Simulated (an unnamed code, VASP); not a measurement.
# ZrO2: VASP beside the unnamed code, part 2 of 2

Wanted: the spread between two codes on one cell, functional and k mesh. The cell is taken from a series of runs on this material, whose earlier steps may have relaxed, scaled, displaced or heated it; both programs get it as it stands.

VASP 6.6.1 and the unnamed code.

So far: Starting point; the unnamed code: dielectric response, PBEsol.

## (3) VASP: dielectric response, PBEsol

Level of this step: PBEsol; plane waves and PAW (Zr_sv, O) (VASP).

The same cell, functional and mesh now go to VASP, with its own data sets.

Lines of VASP's logs that name or quote its potential files are left out.

Input file INCAR:

```
SYSTEM = ZrO2
PREC = Accurate
ENCUT = 520
EDIFF = 1E-08
NELM = 120
ISMEAR = 0
SIGMA = 0.01
LREAL = .FALSE.
ALGO = Normal
GGA = PS
NBANDS = 60
LASPH = .TRUE.
LORBIT = 11
LWAVE = .FALSE.
LCHARG = .FALSE.
ISIF = 2
LEPSILON = .TRUE.
GGA_COMPAT = .FALSE.
EFERMI = MIDGAP
KPAR = 2
```

Input file POSCAR:

```
ZrO2
1.0
    5.1277217092      0.0000000000     -0.0158729740
    0.0000000000      5.2113080789      0.0000000000
   -0.8674499196      0.0000000000      5.2245396518
Zr O
4 8
Direct
    0.2771531053      0.0432667667      0.2094839433
    0.7228468947      0.5432667667      0.2905160567
    0.7228468947      0.9567332333      0.7905160567
    0.2771531053      0.4567332333      0.7094839433
    0.0699739870      0.3364533195      0.3413689763
    0.9300260130      0.8364533195      0.1586310237
    0.9300260130      0.6635466805      0.6586310237
    0.0699739870      0.1635466805      0.8413689763
    0.4486710436      0.7577147940      0.4794971801
    0.5513289564      0.2577147940      0.0205028199
    0.5513289564      0.2422852060      0.5205028199
    0.4486710436      0.7422852060      0.9794971801
```

Input file KPOINTS:

```
Automatic mesh
0
Gamma
4 4 4
0 0 0
```

PAW data sets: Zr_sv and O (PBE family, release 64).

The run is started by

```bash
> mpirun -np 2 vasp_std
```

Numbers of over 12 decimals in the logs are rounded to 6 here.

The program printed:

```text
[banner, memory and clock lines left out]
running    2 mpi-ranks, on    1 nodes
 distrk:  each k-point on    1 cores,    2 groups
 distr:  one band on    1 cores,    1 groups

 POSCAR found type information on POSCAR ZrO
 POSCAR found :  2 types and      12 ions
|                                                                             |
|               ----> ADVICE to this user running VASP <----                  |
|                                                                             |
|     You enforced a specific xc type in the INCAR file but a different       |
|     [... a line on the potential file left out ...]
|     I HOPE YOU KNOW WHAT YOU ARE DOING!                                     |
|                                                                             |

 LDA part: xc-table for (Slater+PW92), standard interpolation
 POSCAR, INCAR and KPOINTS ok, starting setup
 FFT: planning ... GRIDC
 FFT: planning ... GRID_SOFT
 FFT: planning ... GRID
 WAVECAR not read
 entering main loop
       N       E                     dE             d eps       ncg     rms          rms(c)
DAV:   1     0.943302478509E+03    0.94330E+03   -0.53998E+04  3600   0.163E+03
DAV:   2    -0.585856126222E+02   -0.10019E+04   -0.96264E+03  4312   0.461E+02
DAV:   3    -0.136169180776E+03   -0.77584E+02   -0.77115E+02  4804   0.122E+02
DAV:   4    -0.141836147079E+03   -0.56670E+01   -0.56614E+01  5744   0.261E+01
DAV:   5    -0.142086133314E+03   -0.24999E+00   -0.24996E+00  4664   0.436E+00    0.542E+01
DAV:   6    -0.120379421393E+03    0.21707E+02   -0.11246E+02  4604   0.478E+01    0.235E+01
DAV:   7    -0.120347942862E+03    0.31479E-01   -0.82355E+00  5000   0.116E+01    0.137E+01
DAV:   8    -0.120268132755E+03    0.79810E-01   -0.84950E-01  4336   0.460E+00    0.124E+00
DAV:   9    -0.120261450265E+03    0.66825E-02   -0.16086E-01  4488   0.158E+00    0.852E-01
DAV:  10    -0.120261980020E+03   -0.52976E-03   -0.28198E-02  4388   0.937E-01    0.417E-01
DAV:  11    -0.120262335730E+03   -0.35571E-03   -0.24872E-03  4392   0.259E-01    0.582E-02
DAV:  12    -0.120262360477E+03   -0.24746E-04   -0.46924E-04  4228   0.104E-01    0.734E-02
DAV:  13    -0.120262345500E+03    0.14977E-04   -0.19101E-04  4152   0.700E-02    0.253E-02
DAV:  14    -0.120262344641E+03    0.85882E-06   -0.27635E-05  4528   0.270E-02    0.107E-02
DAV:  15    -0.120262345140E+03   -0.49913E-06   -0.20586E-06  4632   0.745E-03    0.251E-03
DAV:  16    -0.120262344988E+03    0.15166E-06   -0.50620E-07  4344   0.293E-03    0.498E-04
DAV:  17    -0.120262344967E+03    0.21571E-07   -0.29745E-08  3432   0.742E-04    0.167E-04
DAV:  18    -0.120262344994E+03   -0.27287E-07   -0.28475E-09  2200   0.257E-04    0.157E-04
DAV:  19    -0.120262344997E+03   -0.32778E-08   -0.13962E-09  2156   0.168E-04
   1 F= -.12026234E+03 E0= -.12026234E+03  d E =0.000000E+00
 Linear response reoptimize wavefunctions to high precision
DAV:   1    -0.120262345001E+03   -0.38272E-08   -0.50814E-10  2148   0.104E-04
DAV:   2    -0.120262345001E+03   -0.89130E-10   -0.21759E-10  2148   0.549E-05
 Linear response G [H, r] |phi>, progress :
  Direction:   1
       N       E                     dE             d eps       ncg     rms
RMM:   1    -0.365566325343E+03   -0.36557E+03    0.28392E+03  8399   0.196E+02
RMM:   2    -0.364837663544E+03    0.72866E+00   -0.15046E+02  7163   0.390E+01
RMM:   3    -0.371971893934E+03   -0.71342E+01   -0.41130E+01  8707   0.139E+01
RMM:   4    -0.373097202172E+03   -0.11253E+01   -0.67542E+00  9234   0.573E+00
RMM:   5    -0.373323373197E+03   -0.22617E+00   -0.11862E+00  9331   0.217E+00
RMM:   6    -0.373357874413E+03   -0.34501E-01   -0.24284E-01  9385   0.951E-01
RMM:   7    -0.373365113238E+03   -0.72388E-02   -0.67468E-02  9475   0.432E-01
RMM:   8    -0.373366380758E+03   -0.12675E-02   -0.10721E-02  9783   0.219E-01
RMM:   9    -0.373366871827E+03   -0.49107E-03   -0.15354E-02  9818   0.121E-01
RMM:  10    -0.373367009755E+03   -0.13793E-03   -0.73839E-03  9836   0.715E-02
RMM:  11    -0.373367065836E+03   -0.56080E-04   -0.40575E-03  9785   0.449E-02
RMM:  12    -0.373367091841E+03   -0.26005E-04   -0.23288E-03  9666   0.302E-02
RMM:  13    -0.373367100635E+03   -0.87942E-05   -0.14043E-03  9589   0.222E-02
RMM:  14    -0.373367103745E+03   -0.31095E-05   -0.84936E-04  9465   0.177E-02
RMM:  15    -0.373367105899E+03   -0.21543E-05   -0.66503E-04  9403   0.153E-02
RMM:  16    -0.373367106109E+03   -0.21017E-06   -0.46495E-04  9356   0.140E-02
RMM:  17    -0.373367106098E+03    0.10863E-07   -0.87821E-05  9327   0.133E-02
RMM:  18    -0.373367106148E+03   -0.49847E-07   -0.29369E-04  9289   0.129E-02
RMM:  19    -0.373367107172E+03   -0.10240E-05   -0.26360E-04  9269   0.128E-02
 Linear response G [H, r] |phi>, progress :
  Direction:   2
       N       E                     dE             d eps       ncg     rms
[...]
Linear response to external field (no local field effect), progress :
  Direction:   3
       N       E                     dE             d eps       ncg     rms          rms(c)
RMM:   1    -0.154093156724E+01   -0.15409E+01   -0.58322E+00  8090   0.475E+00
RMM:   2    -0.161682634593E+01   -0.75895E-01   -0.16117E-01  7770   0.114E+00
RMM:   3    -0.162902506428E+01   -0.12199E-01   -0.74426E-02  9002   0.502E-01
[...]
RMM:   9    -0.179060352559E+01   -0.23290E-04   -0.44680E-04  9579   0.346E-02    0.707E-03
RMM:  10    -0.179086457803E+01   -0.26105E-03   -0.34800E-04  9367   0.187E-02    0.269E-03
RMM:  11    -0.179091994160E+01   -0.55364E-04   -0.17223E-04  9447   0.108E-02    0.159E-03
RMM:  12    -0.179089655164E+01    0.23390E-04   -0.17468E-04  9109   0.672E-03    0.101E-03
RMM:  13    -0.179092441848E+01   -0.27867E-04   -0.13845E-04  9586   0.420E-03    0.502E-04
RMM:  14    -0.179090452344E+01    0.19895E-04   -0.14369E-04  9432   0.271E-03    0.631E-04
RMM:  15    -0.179091057629E+01   -0.60528E-05   -0.12905E-04  9456   0.186E-03    0.433E-04
RMM:  16    -0.179091630125E+01   -0.57250E-05   -0.14229E-04  9568   0.140E-03    0.342E-04
RMM:  17    -0.179091569635E+01    0.60490E-06   -0.12107E-04  9393   0.112E-03    0.416E-04
RMM:  18    -0.179092976518E+01   -0.14069E-04   -0.10013E-04  8045   0.119E-03    0.292E-04
RMM:  19    -0.179091987238E+01    0.98928E-05   -0.76293E-05  8753   0.985E-04    0.560E-05
RMM:  20    -0.179091733707E+01    0.25353E-05   -0.67010E-05  8964   0.895E-04    0.110E-04
RMM:  21    -0.179092020510E+01   -0.28680E-05   -0.72778E-05  8564   0.867E-04    0.388E-05
RMM:  22    -0.179091900174E+01    0.12034E-05   -0.55310E-05  8130   0.843E-04    0.218E-05
RMM:  23    -0.179091845622E+01    0.54553E-06   -0.51854E-05  7615   0.832E-04    0.229E-05
RMM:  24    -0.179091908043E+01   -0.62421E-06   -0.52922E-05  7747   0.830E-04    0.806E-06
 change of polarisation eV/A/(eV/A) component  1 :     3.392     0.017     0.128
 dielectric tensor                  component  1 :     5.398     0.023     0.166
 Linear response to external field, progress :
  Direction:   2
       N       E                     dE             d eps       ncg     rms          rms(c)
RMM:   1    -0.167960274504E+01   -0.16796E+01   -0.67794E+00  8066   0.482E+00
RMM:   2    -0.176613800373E+01   -0.86535E-01   -0.16971E-01  7726   0.115E+00    0.196E+00
RMM:   3    -0.173977336749E+01    0.26365E-01   -0.88653E-02  7123   0.115E+00    0.109E+00
RMM:   4    -0.178005213309E+01   -0.40279E-01   -0.30846E-02  7328   0.995E-01    0.321E-01
RMM:   5    -0.180350962500E+01   -0.23457E-01   -0.22798E-02  8921   0.397E-01    0.120E-01
RMM:   6    -0.180959128058E+01   -0.60817E-02   -0.51055E-03  8879   0.200E-01    0.578E-02
RMM:   7    -0.181241397725E+01   -0.28227E-02   -0.17822E-03  8809   0.104E-01    0.291E-02
RMM:   8    -0.181268883355E+01   -0.27486E-03   -0.72429E-04  8973   0.563E-02    0.111E-02
RMM:   9    -0.181296275121E+01   -0.27392E-03   -0.41455E-04  9576   0.297E-02    0.411E-03
RMM:  10    -0.181309054020E+01   -0.12779E-03   -0.18242E-04  9609   0.148E-02    0.260E-03
RMM:  11    -0.181312111050E+01   -0.30570E-04   -0.10356E-04  9158   0.841E-03    0.898E-04
RMM:  12    -0.181310990672E+01    0.11204E-04   -0.54905E-05  9745   0.493E-03    0.600E-04
RMM:  13    -0.181313079746E+01   -0.20891E-04   -0.32990E-05  9320   0.308E-03    0.516E-04
RMM:  14    -0.181311388441E+01    0.16913E-04   -0.19113E-05  9309   0.214E-03    0.502E-04
RMM:  15    -0.181311984145E+01   -0.59570E-05   -0.10452E-05  9454   0.155E-03    0.295E-04
RMM:  16    -0.181312682701E+01   -0.69856E-05   -0.55289E-06  9422   0.123E-03    0.706E-05
RMM:  17    -0.181312478534E+01    0.20417E-05   -0.18141E-06  9379   0.103E-03    0.135E-04
RMM:  18    -0.181312705743E+01   -0.22721E-05   -0.47926E-07  9093   0.933E-04    0.630E-05
RMM:  19    -0.181312856637E+01   -0.15089E-05    0.40015E-07  8965   0.876E-04    0.117E-05
RMM:  20    -0.181312819443E+01    0.37194E-06    0.17731E-06  8311   0.838E-04    0.275E-05
RMM:  21    -0.181312852497E+01   -0.33054E-06    0.18100E-06  8029   0.822E-04    0.201E-05
RMM:  22    -0.181312933963E+01   -0.81466E-06    0.18383E-06  8133   0.815E-04    0.121E-05
RMM:  23    -0.181312924891E+01    0.90727E-07    0.19303E-06  7574   0.808E-04    0.371E-06
 change of polarisation eV/A/(eV/A) component  2 :     0.017     3.437    -0.074
 dielectric tensor                  component  2 :     0.023     5.458    -0.096
 Linear response to external field, progress :
  Direction:   3
       N       E                     dE             d eps       ncg     rms          rms(c)
RMM:   1    -0.154093156724E+01   -0.15409E+01   -0.58322E+00  8090   0.475E+00
RMM:   2    -0.161682443368E+01   -0.75893E-01   -0.16115E-01  7764   0.114E+00    0.194E+00
RMM:   3    -0.158611047399E+01    0.30714E-01   -0.95987E-02  6972   0.123E+00    0.107E+00
RMM:   4    -0.161611941463E+01   -0.30009E-01   -0.40150E-02  7240   0.939E-01    0.372E-01
RMM:   5    -0.163964185352E+01   -0.23522E-01   -0.22280E-02  8948   0.415E-01    0.174E-01
RMM:   6    -0.165062528123E+01   -0.10983E-01   -0.53263E-03  8516   0.234E-01    0.424E-02
RMM:   7    -0.165244118225E+01   -0.18159E-02   -0.26104E-03  9046   0.129E-01    0.313E-02
RMM:   8    -0.165294439554E+01   -0.50321E-03   -0.10846E-03  9147   0.722E-02    0.175E-02
RMM:   9    -0.165329760665E+01   -0.35321E-03   -0.46416E-04  9728   0.405E-02    0.125E-02
RMM:  10    -0.165347832080E+01   -0.18071E-03   -0.29078E-04  9169   0.248E-02    0.318E-03
RMM:  11    -0.165339250257E+01    0.85818E-04   -0.15214E-04  9172   0.155E-02    0.305E-03
RMM:  12    -0.165343445322E+01   -0.41951E-04   -0.98826E-05  9668   0.101E-02    0.176E-03
RMM:  13    -0.165345907223E+01   -0.24619E-04   -0.48649E-05  9610   0.663E-03    0.872E-04
RMM:  14    -0.165345081383E+01    0.82584E-05   -0.34118E-05  9088   0.454E-03    0.137E-03
[...]
RMM:  23    -0.165348197050E+01    0.14932E-07   -0.63872E-06  8018   0.909E-04    0.120E-04
RMM:  24    -0.165348237632E+01   -0.40583E-06   -0.65141E-06  8193   0.886E-04    0.978E-05
RMM:  25    -0.165348282221E+01   -0.44589E-06   -0.63846E-06  8155   0.869E-04    0.581E-05
RMM:  26    -0.165348299089E+01   -0.16868E-06   -0.58207E-06  7496   0.855E-04    0.467E-05
RMM:  27    -0.165348306130E+01   -0.70405E-07   -0.59331E-06  7347   0.847E-04    0.416E-05
RMM:  28    -0.165348309120E+01   -0.29900E-07   -0.59814E-06  7176   0.841E-04    0.377E-05
RMM:  29    -0.165348312548E+01   -0.34285E-07   -0.61122E-06  7057   0.838E-04    0.374E-05
RMM:  30    -0.165348312835E+01   -0.28689E-08   -0.59805E-06  6923   0.835E-04    0.388E-05
 change of polarisation eV/A/(eV/A) component  3 :     0.128    -0.074     3.132
 dielectric tensor                  component  3 :     0.166    -0.096     5.061
 Born effective charges drift removed
```

Parts of OUTCAR (step 3):

```text
ion  position               nearest neighbor table
   1  0.277  0.043  0.209-   5 2.05   6 2.06   9 2.15   8 2.15  10 2.17  11 2.23  12 2.25   3 3.33
                             4 3.41   4 3.41   2 3.45   2 3.45   3 3.47   3 3.54
   2  0.723  0.543  0.291-   6 2.05   5 2.06  10 2.15   7 2.15   9 2.17  12 2.23  11 2.25   4 3.33
                             3 3.41   3 3.41   1 3.45   1 3.45   4 3.47   4 3.54
   3  0.723  0.957  0.791-   7 2.05   8 2.06  11 2.15   6 2.15  12 2.17   9 2.23  10 2.25   1 3.33
                             2 3.41   2 3.41   4 3.45   4 3.45   1 3.47   1 3.54
   4  0.277  0.457  0.709-   8 2.05   7 2.06  12 2.15   5 2.15  11 2.17  10 2.23   9 2.25   2 3.33
                             1 3.41   1 3.41   3 3.45   3 3.45   2 3.47   2 3.54
   5  0.070  0.336  0.341-   1 2.05   2 2.06   4 2.15
   6  0.930  0.836  0.159-   2 2.05   1 2.06   3 2.15
   7  0.930  0.664  0.659-   3 2.05   4 2.06   2 2.15
   8  0.070  0.164  0.841-   4 2.05   3 2.06   1 2.15
   9  0.449  0.758  0.479-   1 2.15   2 2.17   3 2.23   4 2.25
  10  0.551  0.258  0.021-   2 2.15   1 2.17   4 2.23   3 2.25
  11  0.551  0.242  0.521-   3 2.15   4 2.17   1 2.23   2 2.25
  12  0.449  0.742  0.979-   4 2.15   3 2.17   2 2.23   1 2.25

  LATTYP: Found a simple monoclinic cell.
 ALAT       =     5.1277462767
 B/A-ratio  =     1.0162960095
 C/A-ratio  =     1.0328247098
 COS(beta)  =    -0.1668443808

 Subroutine GETGRP returns: Found  4 space group operations
 (whereof  2 operations were pure point group operations)

The static configuration has the point symmetry S_2 .
 The point group associated with its full space group is C_2h.

 Found     30 irreducible k-points:

   k-points           NKPTS =     30   k-points in BZ     NKDIM =     30   number of bands    NBANDS=     60

   dimension x,y,z NGX =    40 NGY =   40 NGZ =   40
   dimension x,y,z NGXF=    80 NGYF=   80 NGZF=   80

   ENCUT  =  520.0 eV  38.22 Ry    6.18 a.u.   9.53  9.69  9.85*2*pi/ulx,y,z

   NELECT =      96.0000    total number of electrons

 k-points in reciprocal lattice and weights: Automatic mesh
   0.00000000  0.00000000  0.00000000       0.016
   0.25000000  0.00000000 -0.00000000       0.031
   0.50000000  0.00000000 -0.00000000       0.016
   0.00000000  0.25000000  0.00000000       0.031
   0.25000000  0.25000000 -0.00000000       0.062
   0.50000000  0.25000000 -0.00000000       0.031
   0.00000000  0.50000000  0.00000000       0.016
   0.25000000  0.50000000 -0.00000000       0.031
   0.50000000  0.50000000 -0.00000000       0.016
[...]
0.25000000  0.50000000  0.50000000       0.031
   0.50000000  0.50000000  0.50000000       0.016

 average (electrostatic) potential at core
       1 -76.1913       2 -76.1913       3 -76.1913       4 -76.1913       5 -67.3780
       6 -67.3780       7 -67.3780       8 -67.3780       9 -67.7642      10 -67.7642
      11 -67.7642      12 -67.7642

  Total        0.4603451      0.4197480      0.3669262      0.0000000      0.0000000      0.0439002
  in kB        5.2856464      4.8195139      4.2130187      0.0000000      0.0000000      0.5040586
  external PRESSURE =       4.7727263 kB  Pullay stress =       0.0000000 kB

  energy-cutoff  :      520.00
  volume of cell :      139.54
      direct lattice vectors                 reciprocal lattice vectors
     5.127721709  0.000000000 -0.015872974     0.195118667  0.000000000  0.032396284
     0.000000000  5.211308079  0.000000000     0.000000000  0.191890402  0.000000000
    -0.867449920  0.000000000  5.224539652     0.000592801  0.000000000  0.191502848

 POSITION                                       TOTAL-FORCE (eV/Angst)
 -----------------------------------------------------------------------------------
      1.23945      0.22548      1.09006         0.025799     -0.017058      0.005869
      3.45455      2.83113      1.50634        -0.025799     -0.017058     -0.005869
      3.02082      4.98583      4.11861        -0.025799      0.017058     -0.005869
      0.80572      2.38018      3.70233         0.025799      0.017058      0.005869
      0.06269      1.75336      1.78239         0.001934      0.001383     -0.003602
      4.63131      4.35902      0.81401        -0.001934      0.001383      0.003602
      4.19759      3.45795      3.42628        -0.001934     -0.001383      0.003602
     -0.37104      0.85229      4.39465         0.001934     -0.001383     -0.003602
      1.88472      3.94869      2.49803        -0.011745     -0.002186      0.008649
      2.80928      1.34303      0.09837         0.011745     -0.002186     -0.008649
      2.37555      1.26262      2.71064         0.011745      0.002186     -0.008649
      1.45100      3.86828      5.11030        -0.011745      0.002186      0.008649
 -----------------------------------------------------------------------------------
    total drift:                                0.000000      0.000000      0.000000

 MACROSCOPIC STATIC DIELECTRIC TENSOR (including local field effects in DFT)
 ------------------------------------------------------
           5.398276     0.000000     0.166442
           0.000000     5.457588     0.000000
           0.166464     0.000000     5.061343
 ------------------------------------------------------

 PIEZOELECTRIC TENSOR (including local field effects)  for field in x, y, z        (C/m^2)
          XX          YY          ZZ          XY          YZ          ZX
  --------------------------------------------------------------------------------
  x     0.00000     0.00000     0.00000     0.00000     0.00000     0.00000
  y     0.00000     0.00000     0.00000     0.00000     0.00000     0.00000
  z     0.00000     0.00000     0.00000     0.00000     0.00000     0.00000

 BORN EFFECTIVE CHARGES (including local field effects) (in |e|, cummulative output)
 ---------------------------------------------------------------------------------
 ion    1
    1     5.51270    -0.42792     0.22869
    2    -0.14160     5.51987     0.17438
    3     0.23301     0.39771     4.90296
 ion    2
    1     5.51270     0.42792     0.22869
    2     0.14160     5.51987    -0.17438
    3     0.23301    -0.39771     4.90296
 ion    3
    1     5.51270    -0.42792     0.22869
    2    -0.14160     5.51987     0.17438
    3     0.23301     0.39771     4.90296
 ion    4
    1     5.51270     0.42792     0.22869
    2     0.14160     5.51987    -0.17438
    3     0.23301    -0.39771     4.90296
 ion    5
    1    -3.05423     1.17391    -0.20690
    2     1.45260    -2.72272    -0.68445
    3    -0.19706    -0.70463    -2.29844
 ion    6
    1    -3.05423    -1.17391    -0.20690
    2    -1.45260    -2.72272     0.68445
    3    -0.19706     0.70463    -2.29844
 ion    7
    1    -3.05423     1.17391    -0.20690
    2     1.45260    -2.72272    -0.68445
    3    -0.19706    -0.70463    -2.29844
 ion    8
    1    -3.05423    -1.17391    -0.20690
    2    -1.45260    -2.72272     0.68445
    3    -0.19706     0.70463    -2.29844
 ion    9
    1    -2.45847     0.17113    -0.02179
    2     0.21897    -2.79716     0.38909
    3    -0.03595     0.41407    -2.60451
 ion   10
    1    -2.45847    -0.17113    -0.02179
    2    -0.21897    -2.79716    -0.38909
    3    -0.03595    -0.41407    -2.60451
 ion   11
    1    -2.45847     0.17113    -0.02179
    2     0.21897    -2.79716     0.38909
    3    -0.03595     0.41407    -2.60451
 ion   12
    1    -2.45847    -0.17113    -0.02179
    2    -0.21897    -2.79716    -0.38909
    3    -0.03595    -0.41407    -2.60451
```

## (4) Differences

Known differences besides the potentials themselves: fixed occupations in the unnamed code, narrow Gaussian smearing in VASP; VASP's response is taken on the typed mesh, the unnamed code refines its own for the field response alone; the cutoff is 420 eV in the unnamed code and 520 eV in VASP; the unnamed code makes its cores anew for this functional, VASP keeps those of its PBE data sets. Total energies have different zeros and are not compared.

Compared:

```
quantity  unnamed  VASP  difference
   ε∞ xx    5.40  5.40     +0.01 %
   ε∞ yy    5.46  5.46     -0.01 %
   ε∞ zz    5.06  5.06     +0.07 %
```

## (5) What came out

| Item | Value |
| --- | --- |
| difference in ε∞ zz (dielectric response, PBEsol) | 0.069 % |

**Reading.** The difference in ε∞ zz is 0.069 % (dielectric response, PBEsol), within the 5 % picked in this series as the mark of a large difference. Such differences can come from data sets, numerical settings and the points named under the comparisons, not from the functional's error against experiment.

[Lines on the potential files, build, host, timing and source positions are cut from VASP's logs without a mark.]

[Logs are printed without paths, hosts, clocks, repeated set-up lines and the standing remarks that a program may print on its own settings, such as how far it seeks lower states.]

[Hosts, paths, dates, database ids (printed as entryN), source tags and the programs' standing remarks are cut or masked in the printed files.]

[VASP runs that did not converge can be left out without a line of their own.]
